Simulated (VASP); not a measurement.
# Sr2Mg (I4/mmm) in VASP: notebook, part 2 of 2

VASP 6.6.1.

## Step 3: Single point, PBEsol

This run uses another cell than the first one, of 43.36 Å³/atom, 1.060 times its volume.

INCAR reads:

```
SYSTEM = Sr2Mg
ALGO = Normal ; EDIFF = 1E-7
ENCUT = 520 ; GGA = PS
ISIF = 2 ; ISMEAR = 0
LASPH = .TRUE. ; LCHARG = .FALSE.
LREAL = .FALSE. ; LWAVE = .FALSE.
NBANDS = 18 ; NELM = 100
PREC = Accurate ; SIGMA = 0.1
```

KPOINTS reads:

```
k-points
0
G
  6 6 6
  0 0 0
```

POSCAR reads:

```
Sr2Mg
1.0
   -2.1182082700      2.1182082700      7.2474875000
    2.1182082700     -2.1182082700      7.2474875000
    2.1182082700      2.1182082700     -7.2474875000
Sr Mg
2 1
Direct
    0.3580338600      0.3580338600      0.0000000000
    0.6419661400      0.6419661400      0.0000000000
    0.0000000000      0.0000000000      0.0000000000
```

Potentials or basis: VASP PAW PBE potentials, release 64 (Sr_sv, Mg).

Run with:

```console
cat potpaw_PBE.64/Sr_sv/POTCAR potpaw_PBE.64/Mg/POTCAR > POTCAR
mpirun -np 1 vasp_std > vasp.out
```

OUTCAR:

```text
SYSTEM = Sr2Mg
   EDIFF = 1E-7
   ENCUT = 520
   GGA = PS
   ISIF = 2
   ISMEAR = 0
   LASPH = .TRUE.
   LREAL = .FALSE.
   NELM = 100
   PREC = Accurate

 ion  position               nearest neighbor table
   1  0.358  0.358  0.000-   3 3.63   3 3.63   3 3.63   3 3.63   2 4.12   2 4.33   2 4.33   2 4.33
                             2 4.33
   2  0.642  0.642  0.000-   3 3.63   3 3.63   3 3.63   3 3.63   1 4.12   1 4.33   1 4.33   1 4.33
                             1 4.33
   3  0.000  0.000  0.000-   2 3.63   1 3.63   2 3.63   1 3.63   2 3.63   1 3.63   1 3.63   2 3.63

  LATTYP: Found a body centered tetragonal cell.
[... 695 lines left out ...]
     18       5.2266      0.00000

 [... further k-points ...]
[... 5 lines left out ...]
  --------------------------------------------------------------------------------------
  -------------------------------------------------------------------------------------
  Total       -0.6342384     -0.6342384     -0.9018092      0.0000000      0.0000000      0.0000000
  in kB       -7.8122897     -7.8122897    -11.1081175      0.0000000      0.0000000      0.0000000
  external PRESSURE =      -8.9108990 kB  Pullay stress =       0.0000000 kB

 VOLUME and BASIS-vectors are now :
 -----------------------------------------------------------------------------
  energy-cutoff  :      520.00
  volume of cell :      130.07
      direct lattice vectors                 reciprocal lattice vectors
    -2.118208270  2.118208270  7.247487500     0.000000000  0.236048554  0.068989426
     2.118208270 -2.118208270  7.247487500     0.236048554  0.000000000  0.068989426
     2.118208270  2.118208270 -7.247487500     0.236048554  0.236048554  0.000000000

 POSITION                                       TOTAL-FORCE (eV/Angst)
 -----------------------------------------------------------------------------------
      0.00000      0.00000      5.18969        -0.000000     -0.000000      0.014577
      0.00000      0.00000      9.30528         0.000000      0.000000     -0.014577
      0.00000      0.00000      0.00000         0.000000      0.000000      0.000000
 -----------------------------------------------------------------------------------
    total drift:                               -0.000000     -0.000000      0.000000

  FREE ENERGIE OF THE ION-ELECTRON SYSTEM (eV)
  ---------------------------------------------------
  free  energy   TOTEN  =        -5.5055421949 eV

  energy  without entropy=       -5.4866664317  energy(sigma->0) =       -5.49610431
```

OSZICAR:

```text
N       E                     dE             d eps       ncg     rms          rms(c)
DAV:   1     0.115343599744E+03    0.11534E+03   -0.10141E+04  1088   0.101E+03
DAV:   2     0.409909802440E+01   -0.11124E+03   -0.10954E+03  1320   0.229E+02
DAV:   3    -0.516790553269E+01   -0.92670E+01   -0.92316E+01  1920   0.480E+01
DAV:   4    -0.553754055406E+01   -0.36964E+00   -0.36936E+00  1440   0.806E+00
DAV:   5    -0.554841119118E+01   -0.10871E-01   -0.10869E-01  1686   0.114E+00    0.186E+01
DAV:   6    -0.551428565080E+01    0.34126E-01   -0.93057E-02  1234   0.156E+00    0.105E+01
DAV:   7    -0.550623379406E+01    0.80519E-02   -0.53382E-02  1346   0.176E+00    0.594E-01
DAV:   8    -0.550553994609E+01    0.69385E-03   -0.92065E-03  1574   0.370E-01    0.176E-01
DAV:   9    -0.550555596432E+01   -0.16018E-04   -0.12620E-03  1390   0.131E-01    0.121E-01
DAV:  10    -0.550553755824E+01    0.18406E-04   -0.32657E-04  1218   0.664E-02    0.321E-02
DAV:  11    -0.550554156152E+01   -0.40033E-05   -0.23893E-05  1404   0.225E-02    0.675E-03
DAV:  12    -0.550554224286E+01   -0.68134E-06   -0.93299E-07  1524   0.650E-03    0.144E-03
DAV:  13    -0.550554219491E+01    0.47951E-07   -0.91108E-08   792   0.163E-03
   1 F= -.55055422E+01 E0= -.54961043E+01  d E =-.188758E-01
```

stdout:

```text
POSCAR found type information on POSCAR SrMg
 POSCAR found :  2 types and       3 ions
 scaLAPACK will be used
 -----------------------------------------------------------------------------
|                                                                             |
|                                                                             |
|     You enforced a specific xc type in the INCAR file but a different       |
|     I HOPE YOU KNOW WHAT YOU ARE DOING!                                     |
|                                                                             |
 -----------------------------------------------------------------------------

 LDA part: xc-table for (Slater+PW92), standard interpolation
 POSCAR, INCAR and KPOINTS ok, starting setup
 FFT: planning ... GRIDC
 FFT: planning ... GRID_SOFT
 FFT: planning ... GRID
 WAVECAR not read
 entering main loop
```

It took 3.5 min on 1 thread of Intel Xeon Platinum 8259CL at 2.50GHz (Skylake/Cascade Lake), shared host; peak memory 0.48 GiB.

What came out:

```yaml
Free_energy: -5.5055 eV
Pressure: -0.9 GPa
Largest_force: 0.015 eV/Å
Band_gap_on_the_k_mesh: zero (band 11 reaches 2.09 eV, above the bottom of band 12 at 1.21 eV)
```

Forces on the atoms (eV/Å):
```
Sr   0.000  0.000  0.015
Sr   0.000  0.000 -0.015
Mg   0.000  0.000  0.000
```

Levels at points of the mesh, in eV from the Fermi level:
```tsv
k point	band 8	band 9	band 10	band 11	band 12	band 13	band 14	band 15
(0.00, 0.00, 0.00)	-18.10	-4.33	-1.42	-0.83	1.10	1.38	2.17	2.58
(0.50, 0.00, 0.00)	-18.10	-2.38	-1.79	-0.58	0.08	1.22	1.43	2.01
(0.50, 0.50, 0.00)	-18.12	-1.50	-0.36	-0.32	-0.27	0.88	0.93	0.99
(0.50, 0.50, 0.50)	-18.10	-3.88	-2.84	0.46	0.72	1.87	2.01	2.27
```

Caveat: the PAW data sets were made with another functional, which shifts forces and pressure a little.
